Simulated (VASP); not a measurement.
# Sc (a cell with a defect) in VASP: a series of runs, part 2 of 2

VASP 6.6.1. The steps go on from the part before.

**4. Single point, PBE+D3(BJ)**

INCAR

```
PREC = Accurate
ENCUT = 520
EDIFF = 1E-7
ISMEAR = -1
SIGMA = 0.15
LREAL = False
LASPH = True
NELM = 60
ALGO = Normal
ISIF = 2
LWAVE = False
LCHARG = False
GGA = PE
IVDW = 12
NBANDS = 84
```

KPOINTS

```
regular mesh
0
Gamma
  2 1 2
```

POSCAR

```
Sc
1.0
    6.6176000000      0.0000000000      0.0000000000
   -4.9632000000      8.5965150000      0.0000000000
    0.0000000000      0.0000000000      5.2680000000
Sc
13
Direct
    0.0751283098      0.2387711765      0.3700645406
    0.5829749874      0.2794155539      0.5790053151
    0.3078637220      0.6157960522      0.2985003797
    0.3082852887      0.3930546274      0.8709567198
    0.1232382615      0.8617910863      0.2585421412
    0.3194671767      0.7934610711      0.7683750949
    0.6290795149      0.2022680121      0.1215261959
    0.7699077400      0.0751816288      0.8022399393
    0.7073565665      0.5349377044      0.3598899013
    0.9799841937      0.4894308915      0.7964123007
    0.6970600490      0.8984454747      0.2824601367
    0.7332893469      0.7007607152      0.8750189825
    0.1059310112      0.0265572735     -0.2512528474
```

Started as:

```
> cat potpaw_PBE.64/Sc_sv/POTCAR > POTCAR
> mpirun -np 1 vasp_std > vasp.out
```

Wall time 14 min (1 thread of AMD EPYC, shared host); peak memory 0.37 GiB.

Results (log left out):

| Property | Result |
| --- | --- |
| Free energy | -82.4374 eV |
| Pressure | 2.4 GPa |
| Largest force | 1.862 eV/Å |
| Band gap on the k mesh | zero (an odd number of electrons rules out a gap without spin polarisation) |
| Dispersion energy per atom | -0.417 eV |

Forces in eV/Å, atoms in the order of the input:
```
Sc   0.410  0.479 -0.511
Sc  -0.452 -1.511  0.991
Sc  -0.655 -1.404 -0.099
Sc   0.725 -0.365  0.225
Sc   0.739  0.401  0.151
Sc  -0.011  0.693  0.229
Sc  -0.924 -0.043 -0.028
Sc  -0.784  0.362 -0.740
Sc  -0.167  0.946 -1.032
Sc  -0.307 -0.287  0.655
Sc  -0.076  0.958  0.586
Sc  -0.167 -0.103 -1.017
Sc   1.670 -0.127  0.591
```

Stress tensor (GPa, compression positive):
```
 0.09  0.90 -1.07
 0.90  3.75  0.10
-1.07  0.10  3.48
```

Levels at points of the mesh, in eV from the Fermi level:
| k point | band 67 | band 68 | band 69 | band 70 | band 71 | band 72 | band 73 | band 74 | band 75 | band 76 |
| --- | --- | --- | --- | --- | --- | --- | --- | --- | --- | --- |
| (0.00, 0.00, 0.00) | -0.48 | -0.42 | -0.32 | -0.29 | -0.10 | -0.04 | 0.04 | 0.21 | 0.33 | 0.47 |
| (0.50, 0.00, 0.00) | -0.50 | -0.43 | -0.36 | -0.24 | -0.16 | -0.11 | 0.10 | 0.11 | 0.28 | 0.36 |
| (0.00, 0.00, 0.50) | -0.59 | -0.37 | -0.27 | -0.13 | -0.04 | 0.01 | 0.12 | 0.23 | 0.31 | 0.34 |
| (0.50, 0.00, 0.50) | -0.46 | -0.38 | -0.28 | -0.19 | -0.03 | 0.12 | 0.19 | 0.27 | 0.32 | 0.44 |

Caveat: the k points lie up to 0.66 Å⁻¹ apart, too coarse for converged energies and pressures of a metal.

**5. Single point, PBE+D3(BJ)**

INCAR

```
  PREC = Accurate
  ENCUT = 520
  EDIFF = 1E-6
  ISMEAR = -1
  SIGMA = 0.15
  LREAL = False
  LASPH = True
  NELM = 60
  ALGO = Normal
  ISIF = 2
  LWAVE = False
  LCHARG = True
  GGA = PE
  IVDW = 12
  LELF = True
  LVHAR = True
  NBANDS = 84
```

KPOINTS is that of step 4.

POSCAR

```
Sc
1.0
    6.6176000000      0.0000000000      0.0000000000
   -4.9632000000      8.5965150000      0.0000000000
    0.0000000000      0.0000000000      5.2680000000
Sc
13
Direct
    0.0955537217      0.3021107972      0.3385914958
    0.5091468106      0.2270571272      0.5439255885
    0.3344445047      0.6391078245      0.3305429005
    0.3878666362      0.3907048379      0.9452353834
    0.1499862839      0.8754128853      0.3401100987
    0.2929179827      0.7809909015      0.8505504935
    0.5197513696      0.1348337088      0.1257023538
    0.7548470459      0.0803465125      0.6676727411
    0.7364643521      0.5309128176      0.3252088079
    0.9376353255      0.4407832709      0.8508352316
    0.7478003070      0.9429286170      0.1839028094
    0.7419466149      0.7305983878      0.7365034169
    0.1311749910      0.0340835792     -0.1070804860
```

Started as:

```
> cat potpaw_PBE.64/Sc_sv/POTCAR > POTCAR
> mpirun -np 1 vasp_std > vasp.out
```

Wall time 9.5 min (1 thread of AMD EPYC, shared host); peak memory 0.35 GiB.

Results (log left out):

```
Free energy                : -82.2661 eV
Pressure                   : 2.7 GPa
Largest force              : 2.585 eV/Å
Band gap on the k mesh     : zero (an odd number of electrons rules out a gap without spin polarisation)
Dispersion energy per atom : -0.418 eV
```

Forces on the atoms (eV/Å):
```
Sc  -0.374 -0.616  0.764
Sc  -1.217  0.692  0.964
Sc  -0.056 -0.497  0.112
Sc  -0.122  0.346 -1.523
Sc  -0.159 -0.923  1.140
Sc  -0.237  0.755 -0.427
Sc   1.825  0.831 -1.631
Sc   0.218 -0.713  0.664
Sc   0.621  0.654 -0.193
Sc   0.170 -0.068 -0.058
Sc  -0.251 -0.751  0.753
Sc  -0.120 -0.133  0.914
Sc  -0.297  0.421 -1.477
```

Stress tensor (GPa, compression positive):
```
-0.57  1.64 -1.64
 1.64  2.84 -0.53
-1.64 -0.53  5.69
```

Levels at points of the mesh, in eV from the Fermi level:
```csv
k point,band 69,band 70,band 71,band 72,band 73,band 74,band 75,band 76
"(0.00, 0.00, 0.00)",-0.29,-0.25,-0.12,0.00,0.09,0.20,0.33,0.37
"(0.50, 0.00, 0.00)",-0.28,-0.15,-0.07,0.00,0.05,0.18,0.35,0.41
"(0.00, 0.00, 0.50)",-0.35,-0.18,-0.12,-0.03,0.07,0.15,0.23,0.33
"(0.50, 0.00, 0.50)",-0.22,-0.14,0.00,0.04,0.08,0.27,0.29,0.42
```

Caveat: the k points lie up to 0.66 Å⁻¹ apart, too coarse for converged energies and pressures of a metal.

**6. Single point, PBE+D3(BJ)**

INCAR

```
SYSTEM = Sc
  PREC = Accurate
  ENCUT = 520
  EDIFF = 1E-6
  ISMEAR = -1
  SIGMA = 0.15
  LREAL = .FALSE.
  LASPH = .TRUE.
  NELM = 80
  ALGO = Normal
  ISIF = 2
  LWAVE = .FALSE.
  LCHARG = .TRUE.
  GGA = PE
  IVDW = 12
  LELF = .TRUE.
  LVHAR = .TRUE.
  NBANDS = 84
```

KPOINTS

```
regular mesh
0
G
  2 1 2
  0 0 0
```

POSCAR

```
Sc
1.0
    6.6176000000      0.0000000000      0.0000000000
   -4.9632000000      8.5965150000      0.0000000000
    0.0000000000      0.0000000000      5.2680000000
Sc
13
Direct
   -0.0286357923      0.2691206844      0.3737091875
    0.4400358289      0.2451807506      0.3852695520
    0.4309749042      0.5866214390      0.4524677297
    0.4052765123      0.4347110428      0.9049924070
    0.1788474454      0.9296906944      0.3701214882
    0.2544994572      0.7642399275      1.0450075930
    0.6828573063      0.1768972659     -0.0519552012
    0.5104582121     -0.0899201595      0.6238230828
    0.8181478491      0.5357985184      0.3403948368
    1.0026324573      0.5083455330      0.7628511769
    0.7030374828      0.9085309570      0.2002277904
    0.7947026963      0.7231069800      0.8286256644
    0.1466928619      0.1175360015     -0.1037965072
```

Potentials or basis: VASP PAW PBE potentials, release 64 (Sc_sv).

Started as:

```
> cat potpaw_PBE.64/Sc_sv/POTCAR > POTCAR
> mpirun -np 1 vasp_std > vasp.out
```

OUTCAR:

```text
SYSTEM = Sc
   PREC = Accurate
   ENCUT = 520
   EDIFF = 1E-6
   ISMEAR = -1
   LREAL = .FALSE.
   LASPH = .TRUE.
   NELM = 80
   ISIF = 2
   GGA = PE
   IVDW = 12
 IVDW          = 12

 ion  position               nearest neighbor table
   1  0.971  0.269  0.374-   7 2.79  10 3.06   3 3.13   2 3.23  11 3.23   9 3.28   2 3.40  13 3.42

   2  0.440  0.245  0.385-   5 2.72   9 2.72   7 3.07  13 3.09  13 3.19   1 3.23   4 3.23   4 3.39
                             1 3.40
   3  0.431  0.587  0.452-   4 2.78  12 2.88   9 2.91  10 3.02  11 3.08   8 3.12   1 3.13   4 3.22
                             6 3.34
   4  0.405  0.435  0.905-  13 2.73  12 2.76   3 2.78  10 3.18   3 3.22   2 3.23   9 3.32   2 3.39
[... 10 lines left out ...]
  11  0.703  0.909  0.200-   8 2.57   6 2.70  12 2.95   7 3.04  13 3.07   3 3.08   5 3.18   1 3.23
                             8 3.30
  12  0.795  0.723  0.829-   4 2.76   3 2.88  11 2.95   6 3.08  10 3.08   9 3.22   9 3.32   5 3.36
                             8 3.41  13 3.43
  13  0.147  0.118  0.896-   4 2.73  11 3.07   2 3.09   5 3.19   2 3.19   7 3.30   5 3.41   7 3.41
                             1 3.42  12 3.43

  LATTYP: Found a simple monoclinic cell.
 ALAT       =     6.6176000000
 B/A-ratio  =     0.7960589942
 C/A-ratio  =     1.3228757196
 COS(beta)  =    -0.1889822273

  Lattice vectors:

 A1 = (   6.6176000000,   0.0000000000,   0.0000000000)
 A2 = (   0.0000000000,   0.0000000000,   5.2680000000)
 A3 = (  -1.6544000000,  -8.5965150000,   0.0000000000)

Analysis of symmetry for initial positions (statically):
=====================================================================
 Subroutine PRICEL returns:
 Original cell was already a primitive cell.

 Routine SETGRP: Setting up the symmetry group for a
 simple monoclinic supercell.

 Subroutine GETGRP returns: Found  1 space group operations
 (whereof  1 operations were pure point group operations)
 out of a pool of  4 trial point group operations.

The static configuration has the point symmetry C_1 .

Analysis of symmetry for dynamics (positions and initial velocities):
=====================================================================
 Subroutine PRICEL returns:
 Original cell was already a primitive cell.

 Routine SETGRP: Setting up the symmetry group for a
 simple monoclinic supercell.

 Subroutine GETGRP returns: Found  1 space group operations
 (whereof  1 operations were pure point group operations)
 out of a pool of  4 trial point group operations.

The dynamic configuration has the point symmetry C_1 .

 Subroutine INISYM returns: Found  1 space group operations
 (whereof  1 operations are pure point group operations),
 and found     1 'primitive' translations

----------------------------------------------------------------------------------------

                                     Primitive cell

  volume of cell :     299.6876

  direct lattice vectors                    reciprocal lattice vectors
     6.617600000  0.000000000  0.000000000     0.151112186  0.087244657  0.000000000
    -4.963200000  8.596515000  0.000000000     0.000000000  0.116326209  0.000000000
     0.000000000  0.000000000  5.268000000     0.000000000  0.000000000  0.189825361
[... 68 lines left out ...]
   number of dos      NEDOS =    301   number of ions     NIONS =     13
   total plane-waves  NPLWV = 160000
   dimension x,y,z NGX =    50 NGY =   80 NGZ =   40
   dimension x,y,z NGXF=   100 NGYF=  160 NGZF=   80
   ions per type =              13
   NGX,Y,Z   is equivalent  to a cutoff of  12.56, 13.40, 12.62 a.u.
   NGXF,Y,Z  is equivalent  to a cutoff of  25.12, 26.80, 25.25 a.u.
 SYSTEM =  Sc
   PREC   = accura    normal or accurate (medium, high low for compatibility)
   ISTART =      0    job   : 0-new  1-cont  2-samecut
   ICHARG =      2    charge: 1-file 2-atom 10-const
   ISPIN  =      1    spin polarized calculation?
   LNONCOLLINEAR =      F non collinear calculations
   LSORBIT =      F    spin-orbit coupling
   LASPH  =      T    aspherical Exc in radial PAW
   ENCUT  =  520.0 eV  38.22 Ry    6.18 a.u.  12.30 18.46  9.79*2*pi/ulx,y,z
   NELM   =     80;   NELMIN=  2; NELMDL= -5     # of ELM steps
   EDIFF  = 0.1E-05   stopping-criterion for ELM
   LREAL  =      F    real-space projection
   EDIFFG = 0.1E-04   stopping-criterion for IOM
   NSW    =      0    number of steps for IOM
   IBRION =     -1    ionic relax: 0-MD 1-quasi-New 2-CG
   NFREE  =      0    steps in history (QN), initial steepest desc. (CG)
   ISIF   =      2    stress and relaxation
   ISYM   =      2    0-nonsym 1-usesym 2-fastsym
   POTIM  = 0.5000    time-step for ionic-motion
   TEBEG  =    0.0;   TEEND  =   0.0 temperature during run
   PSTRESS=    0.0 pullay stress
   NELECT =     143.0000    total number of electrons
   NUPDOWN=      -1.0000    fix difference up-down
   EMIN   =  10.00;   EMAX   =-10.00  energy-range for DOS
   EFERMI =   0.00;   METHOD = LEGACY
   ISMEAR =    -1;   SIGMA  =   0.15  broadening in eV -4-tet -1-fermi 0-gaus
   EFERMI_NEDOS =   21; number of points for ismear=-14 and -15
   IALGO  =     38    algorithm
   IMIX   =      4    mixing-type and parameters
     AMIX     =   0.40;   BMIX     =  1.00
     AMIX_MAG =   1.60;   BMIX_MAG =  1.00
  volume/ion in A,a.u.               =      23.05       155.57
  Fermi-wavevector in a.u.,A,eV,Ry     =   1.279275  2.417479 22.266543  1.636545
  Thomas-Fermi vector in A             =   2.411770
   LORBIT       =      0    0 simple, 1 ext, 2 COOP (PROOUT), +10 PAW based schemes
   GGA     = PE    functional components
   LHFCALC =     F    Hartree Fock is set to
   AEXX    =    0.0000 exact exchange contribution
   IVDW    =    12    specifies the selected vdW correction
   LEPSILON=     F    determine dielectric tensor
   LRPA    =     F    only Hartree local field effects (RPA)
 non-spin polarized calculation
  energy-cutoff  :      520.00
  volume of cell :      299.69
 maximum number of plane-waves:      8076
 NGX is ok and might be reduce to    50
   NGX = 25   NGY = 37   NGZ = 19

 number of electron     142.9999999 magnetization

 Free energy of the ion-electron system (eV)
  ---------------------------------------------------
  ext. energy  EPLUGINS =         0.00000000
  ---------------------------------------------------
  free energy    TOTEN  =       -75.99532811 eV

  energy without entropy =      -74.42555418  energy(sigma->0) =      -75.21044115

 E-fermi :   4.0336     XC(G=0): -10.0862

 val. band max:        4.0226784241   @ k =   0.0000   0.0000   0.0000
 cond. band min:       4.0459073406   @ k =   0.5000   0.0000   0.0000
 fundamental gap:      0.0232289166
 Fermi energy:         4.0335917641

 k-point     1 :       0.0000    0.0000    0.0000
  band No.  band energies     occupation
      1     -45.3606      2.00000
      2     -45.3065      2.00000
      3     -45.2892      2.00000
      4     -45.2587      2.00000
      5     -45.2080      2.00000
      6     -45.1428      2.00000
[... 333 lines left out ...]
     82       4.8425      0.00906
     83       4.9538      0.00432
 [bands above 83 left out]

------------------------ aborting loop because EDIFF is reached ----------------------------------------

 Edisp (eV)   -5.42845

 E8    (eV) :    -2.6408

  FORCE on cell =-STRESS in cart. coord.  units (eV):
  Direction    XX          YY          ZZ          XY          YZ          ZX
  --------------------------------------------------------------------------------------
  -------------------------------------------------------------------------------------
  Total      -0.94200     7.74848     7.91510     4.46904     4.25463     0.33485
  in kB      -5.03608    41.42459    42.31540    23.89220    22.74592     1.79019
  external pressure =       26.23 kB  Pullay stress =        0.00 kB

 VOLUME and BASIS-vectors are now :
 -----------------------------------------------------------------------------
  energy-cutoff  :      520.00
  volume of cell :      299.69
      direct lattice vectors                 reciprocal lattice vectors
     6.617600000  0.000000000  0.000000000     0.151112186  0.087244657  0.000000000
    -4.963200000  8.596515000  0.000000000     0.000000000  0.116326209  0.000000000
     0.000000000  0.000000000  5.268000000     0.000000000  0.000000000  0.189825361

 POSITION                                       TOTAL-FORCE (eV/Angst)
 -----------------------------------------------------------------------------------
      5.09240      2.31350      1.96870         0.631255      0.022571      0.668986
      1.69510      2.10770      2.02960         0.292663      0.383952      0.844749
     -0.05950      5.04290      2.38360        -0.980259      0.267445     -1.618893
      0.52440      3.73700      4.76750         0.040363     -0.246453      0.756468
     -3.43070      7.99210      1.94980        -1.656632     -0.344347      0.465305
     -2.10890      6.56980      0.23710         0.449356     -0.823990      0.015647
      3.64090      1.52070      4.99430        -1.038885     -0.194576     -0.606517
     -1.13890      7.82352      3.28630         0.810584      0.031633      0.621346
      2.75490      4.60600      1.79320         0.299640      0.765551     -1.642638
     -2.50560      4.37000      4.01870        -0.095578     -0.704459      0.996183
      0.14320      7.81020      1.05480         1.419880      0.702063     -0.179548
      1.67010      6.21620      4.36520         0.295950      1.440963      0.379242
      0.38740      1.01040      4.72120        -0.468334     -1.300354     -0.700329
 -----------------------------------------------------------------------------------
    total drift:                                0.000071      0.000059      0.000145

  FREE ENERGIE OF THE ION-ELECTRON SYSTEM (eV)
  ---------------------------------------------------
  free  energy   TOTEN  =       -81.4237740532 eV

  energy  without entropy=      -79.8540001211  energy(sigma->0) =      -80.63888709
```

Wall time 8.9 min (1 thread of AMD EPYC, shared host); peak memory 0.37 GiB.

Results:

```
Free energy                : -81.4238 eV
Pressure                   : 2.6 GPa
Largest force              : 1.911 eV/Å
Band gap on the k mesh     : zero (an odd number of electrons rules out a gap without spin polarisation)
Dispersion energy per atom : -0.418 eV
```

Forces in eV/Å, atoms in the order of the input:
```
Sc   0.631  0.023  0.669
Sc   0.293  0.384  0.845
Sc  -0.980  0.267 -1.619
Sc   0.040 -0.246  0.756
Sc  -1.657 -0.344  0.465
Sc   0.449 -0.824  0.016
Sc  -1.039 -0.195 -0.607
Sc   0.811  0.032  0.621
Sc   0.300  0.766 -1.643
Sc  -0.096 -0.704  0.996
Sc   1.420  0.702 -0.180
Sc   0.296  1.441  0.379
Sc  -0.468 -1.300 -0.700
```

Stress tensor (GPa, compression positive):
```
-0.50  2.39  0.18
 2.39  4.14  2.27
 0.18  2.27  4.23
```

Levels at points of the mesh, in eV from the Fermi level:
```tsv
k point	band 68	band 69	band 70	band 71	band 72	band 73	band 74	band 75
(0.00, 0.00, 0.00)	-0.39	-0.29	-0.22	-0.20	-0.01	0.04	0.10	0.25
(0.50, 0.00, 0.00)	-0.29	-0.25	-0.18	-0.11	0.01	0.14	0.23	0.32
(0.00, 0.00, 0.50)	-0.42	-0.25	-0.21	-0.08	0.04	0.11	0.20	0.23
(0.50, 0.00, 0.50)	-0.42	-0.28	-0.19	-0.04	0.09	0.21	0.22	0.26
```

Caveat: the k points lie up to 0.66 Å⁻¹ apart, too coarse for converged energies and pressures of a metal; the atoms stand as in a frame of molecular dynamics.

**7. The runs side by side**

| cell | gap on the mesh (eV) | pressure (GPa) | largest force (eV/Å) |
| --- | --- | --- | --- |
| as given, atomic positions A | none | 3.0 | 3.05 |
| as given, atomic positions B | none | 3.4 | 2.26 |
| as given, atomic positions C | none | 2.4 | 1.86 |
| as given, atomic positions D | none | 2.7 | 2.59 |
| as given, atomic positions E | none | 2.6 | 1.91 |

Alike in all rows: task single point; level PBE+D3(BJ); potentials or basis VASP PAW PBE potentials, release 64 (Sc_sv); no spin polarisation; k mesh 2 × 1 × 2; cutoff (eV) 520; smearing fermi-dirac 0.15 eV.

Caveats: all runs use coarse meshes; the atoms stand as in a frame of molecular dynamics (at least some runs).

Absolute energies hang on the potentials; compare differences alone.
